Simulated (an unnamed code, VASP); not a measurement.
# CdF2: VASP beside the unnamed code, part 2 of 2

One calculation is typed for both programs; each brings its own data sets and cutoff. How far apart do they land?  The cell comes out of the VASP series on this material, whose earlier steps may have relaxed, scaled or displaced it; both programs get it as it stands.

VASP 6.6.1 and the unnamed code.

So far. Step 3 (unnamed code: single point, RPBE): The run ends at a pressure of -0.41 GPa.

**5. The unnamed code: band structure, RPBE**

Level of this step: the unnamed code beside VASP: Kohn-Sham DFT, plane waves, RPBE (unnamed code).

Levels along a path test the potential and the projectors away from the mesh points.

The cell comes out of the VASP series on this material, whose earlier steps may have relaxed, scaled or displaced it; both programs get it as it stands.

Input file input.yaml:

```yaml
crystal:
  lattice:
    - [0.0, 2.7920697049, 2.7920697049]
    - [2.7920697049, 0.0, 2.7920697049]
    - [2.7920697049, 2.7920697049, 0.0]
  atoms:
    - { symbol: Cd, position: [0.0, 0.0, 0.0] }
    - { symbol: F, position: [0.75, 0.75, 0.75] }
    - { symbol: F, position: [0.25, 0.25, 0.25] }
hamiltonian:
  xc: rpbe
  pseudopotentials: { kind: paw }
kpoints:
  mp_grid: { grid: [8, 8, 8] }
  band_path:
    path:
      - [0.0, 0.0, 0.0]
      - [0.16667, 0.0, 0.16667]
      - [0.33333, 0.0, 0.33333]
      - [0.5, 0.0, 0.5]
      - [0.5, 0.08333, 0.58333]
      - [0.5, 0.18333, 0.68333]
      - [0.5, 0.25, 0.75]
      - [0.45, 0.3, 0.75]
      - [0.40833, 0.34167, 0.75]
      - [0.35, 0.35, 0.7]
      - [0.225, 0.225, 0.45]
      - [0.075, 0.075, 0.15]
      - [0.03333, 0.03333, 0.03333]
      - [0.23333, 0.23333, 0.23333]
      - [0.4, 0.4, 0.4]
      - [0.51667, 0.46667, 0.51667]
      - [0.55833, 0.38333, 0.55833]
      - [0.60833, 0.28333, 0.60833]
      - [0.60833, 0.25, 0.64167]
      - [0.55833, 0.25, 0.69167]
      - [0.51667, 0.25, 0.73333]
      - [0.5, 0.3, 0.7]
      - [0.5, 0.38333, 0.61667]
      - [0.5, 0.48333, 0.51667]
      - [0.475, 0.475, 0.55]
      - [0.425, 0.425, 0.65]
      - [0.38333, 0.38333, 0.73333]
      - [0.59167, 0.18333, 0.59167]
      - [0.55, 0.1, 0.55]
      - [0.5, 0.0, 0.5]
    npoints: 1
scf:
  occupations: { method: fermi_dirac, width: 0.05 }
  n_extra_bands: 7
output:
  forces: true
  stress: true
  eigenvalues: true
```

Launch:

```sh
> dft run input.yaml --threads 2 --pin off --max-ram 4608MiB --backend cpu --events-out ev --progress --plain --runs-dir out
```

Numbers of over 12 decimals in the logs are rounded to 6 here.

The program printed:

```text
[...]
Crystal: 3 atoms, lattice volume = 43.532 Å³
Basis set: ecut = 420 eV, 869 PW (Γ), exchange–correlation on 54×54×54 points (8 copies of the dense FFT grid, shifted against one another)
Bands: 24, of which v1, the nominal top of the filled ones, is band 17 counted from 1 (16 counted from 0)
Symmetry: 48 space group operations
[...]
k-points: 29 of 512
[...]
k-point 0: bands = [... 13 lower, 4.3991, 4.5077, 4.5077, 4.5077, 8.0374, 17.5093, 17.5093, 17.5093, ... 3 higher]
  k-point 1: bands = [... 13 lower, 4.2590, 4.4866, 4.5727, 4.5727, 8.5586, 16.8340, 17.6931, 17.6931, ... 3 higher]
  k-point 2: bands = [... 13 lower, 4.0123, 4.0993, 4.6297, 4.6297, 9.7262, 15.7001, 18.1594, 18.1594, ... 3 higher]
  k-point 28: bands = [... 13 lower, 3.8392, 3.8392, 4.7217, 5.1236, 12.4480, 16.2689, 16.2689, 16.6222, ... 3 higher]
[key lines of the parts left out:]
SCF converged after 6 iterations
Free energy (F): -9884.549698 eV
Fermi energy:    6.667870 eV
P = ⅓ Tr σ = -0.4112 GPa (-4.112 kbar)
```

Wall time 1 s (2 threads of Intel Xeon 6975P-C (Granite Rapids), shared host); peak memory 0.36 GiB; 1.8 s of CPU time.

**6. VASP: band structure, RPBE**

The same cell, functional, mesh and smearing now go to VASP, with its own data sets and cutoff.

Input file INCAR:

```
SYSTEM = CdF2
PREC = Accurate
ENCUT = 520
EDIFF = 1E-06
NELM = 100
ISMEAR = -1
SIGMA = 0.05
LREAL = .FALSE.
ALGO = Normal
GGA = RP
LORBIT = 11
LWAVE = .FALSE.
LCHARG = .FALSE.
```

Input file POSCAR:

```
CdF2
1.0
    0.0000000000      2.7920697049      2.7920697049
    2.7920697049      0.0000000000      2.7920697049
    2.7920697049      2.7920697049      0.0000000000
Cd F
1 2
Direct
    0.0000000000      0.0000000000      0.0000000000
    0.7500000000      0.7500000000      0.7500000000
    0.2500000000      0.2500000000      0.2500000000
```

Input file KPOINTS:

```
Automatic mesh
0
Gamma
8 8 8
0 0 0
```

Input file KPOINTS_OPT:

```
Line mode
16
Line-mode
Reciprocal
  0.00000000   0.00000000   0.00000000 GAMMA
  0.50000000   0.00000000   0.50000000 X

  0.50000000   0.00000000   0.50000000 X
  0.50000000   0.25000000   0.75000000 W

  0.50000000   0.25000000   0.75000000 W
  0.37500000   0.37500000   0.75000000 K

  0.37500000   0.37500000   0.75000000 K
  0.00000000   0.00000000   0.00000000 GAMMA

  0.00000000   0.00000000   0.00000000 GAMMA
  0.50000000   0.50000000   0.50000000 L

  0.50000000   0.50000000   0.50000000 L
  0.62500000   0.25000000   0.62500000 U

  0.62500000   0.25000000   0.62500000 U
  0.50000000   0.25000000   0.75000000 W

  0.50000000   0.25000000   0.75000000 W
  0.50000000   0.50000000   0.50000000 L

  0.50000000   0.50000000   0.50000000 L
  0.37500000   0.37500000   0.75000000 K

  0.62500000   0.25000000   0.62500000 U
  0.50000000   0.00000000   0.50000000 X
```

PAW data sets: Cd and F (PBE family, release 64).

Launch:

```sh
> mpirun -np 1 vasp_std
```

The program printed:

```text
[banner, memory and clock lines left out]
running    1 mpi-ranks, on    1 nodes
[...]
[... a notice as in an earlier step ...]

 LDA part: xc-table for (Slater+PW92), standard interpolation
 POSCAR, INCAR and KPOINTS ok, starting setup
[...]
entering main loop
       N       E                     dE             d eps       ncg     rms          rms(c)
[... 14 cycles as in an earlier step ...]
   1 F= -.10039596E+02 E0= -.10039596E+02  d E =-.476530E-10
 Start KPOINTS_OPT (optional k-point list driver)
k-point batch [1-29\160]
       N       E                     dE             ncg
DAV:   1     0.436543118334E+03   -0.20005E+05     1026
DAV:   2    -0.526854327577E+04   -0.57051E+04     1199
DAV:   3    -0.552356688467E+04   -0.25502E+03     1050
DAV:   4    -0.552498876874E+04   -0.14219E+01     1155
DAV:   5    -0.552499407323E+04   -0.53045E-02     1090
DAV:   6    -0.552499410403E+04   -0.30799E-04     1116
DAV:   7    -0.552499410422E+04   -0.19133E-06      809
[...]
k-point batch [146-160\160]
       N       E                     dE             ncg
DAV:   1     0.123912482959E+05   -0.14560E+05      534
DAV:   2     0.951133219032E+04   -0.28799E+04      615
DAV:   3     0.938470811165E+04   -0.12662E+03      534
DAV:   4     0.938399075283E+04   -0.71736E+00      694
DAV:   5     0.938398817212E+04   -0.25807E-02      548
DAV:   6     0.938398815759E+04   -0.14534E-04      575
DAV:   7     0.938398815750E+04   -0.88727E-07      406
```

OUTCAR, selected parts (step 6):

```text
[... 6 parts as in an earlier step ...]

[... 1 further part left out ...]
[key lines of the parts left out:]
E-fermi :  -0.7497
```

Spin-orbit coupling is off here; it would split degenerate levels.

**7. Differences**

Compared:

```csv
quantity,unnamed code,VASP,difference
pressure (GPa),-0.41,-0.03,-0.38
gap over the path points (eV),2.914,2.886,+0.028
```

Levels at points of the path, from each program's valence-band top (eV; 4 filled, then empty):

```csv
k (reciprocal lattice),unnamed code,VASP
0.000 0.000 0.000,-0.72 -0.62 -0.62 -0.62 2.91 12.39,-0.72 -0.62 -0.62 -0.62 2.89 12.38
0.167 0.000 0.167,-1.21 -0.56 -0.40 -0.40 3.98 11.19,-1.21 -0.56 -0.39 -0.39 3.96 11.18
0.333 0.000 0.333,-1.98 -0.41 -0.17 -0.17 5.93 9.87,-1.98 -0.41 -0.17 -0.17 5.91 9.86
0.500 0.000 0.500,-2.40 -0.33 -0.07 -0.07 7.28 9.31,-2.40 -0.32 -0.07 -0.07 7.26 9.29
0.500 0.083 0.583,-2.24 -0.35 -0.25 -0.05 7.29 9.55,-2.25 -0.34 -0.25 -0.05 7.27 9.53
0.500 0.183 0.683,-1.74 -0.82 -0.39 -0.01 7.32 10.38,-1.74 -0.82 -0.38 -0.01 7.30 10.36
0.500 0.250 0.750,-1.28 -1.28 -0.40 0.00 7.32 11.14,-1.29 -1.29 -0.39 0.00 7.30 11.13
0.450 0.300 0.750,-1.63 -0.95 -0.39 -0.03 7.29 10.62,-1.64 -0.95 -0.38 -0.03 7.27 10.60
0.408 0.342 0.750,-1.90 -0.77 -0.32 -0.12 7.25 10.36,-1.90 -0.77 -0.31 -0.12 7.22 10.34
0.350 0.350 0.700,-1.94 -0.91 -0.24 -0.24 7.15 10.65,-1.94 -0.90 -0.24 -0.23 7.13 10.63
```

Among the levels compared (up to four filled and three empty ones at each point), filled levels agree within 10 meV and empty ones within 28 meV. The unnamed code's pressure holds a Pulay correction of 0.52 GPa; VASP's holds none.

**8. Results**

```
difference in gap on the k mesh (single point, RPBE)          : 0.028 eV
difference in gap over the path points (band structure, RPBE) : 0.028 eV
```

**Reading.** The difference in gap over the path points is 0.028 eV (band structure, RPBE), within the 0.08 eV picked in this series as the mark of a large difference. Differences of this kind measure data sets and numerical settings, not the functional's error against experiment.

[Lines on the potential files, build, host, timing and source positions are cut from VASP's logs without a mark.]

[Logs are printed without paths, hosts, clocks, repeated set-up lines and the standing remarks that a program may print on its own settings, such as how far it seeks lower states.]

[Hosts, paths, dates, database ids (printed as entryN), source tags and the programs' standing remarks are cut or masked in the printed files.]
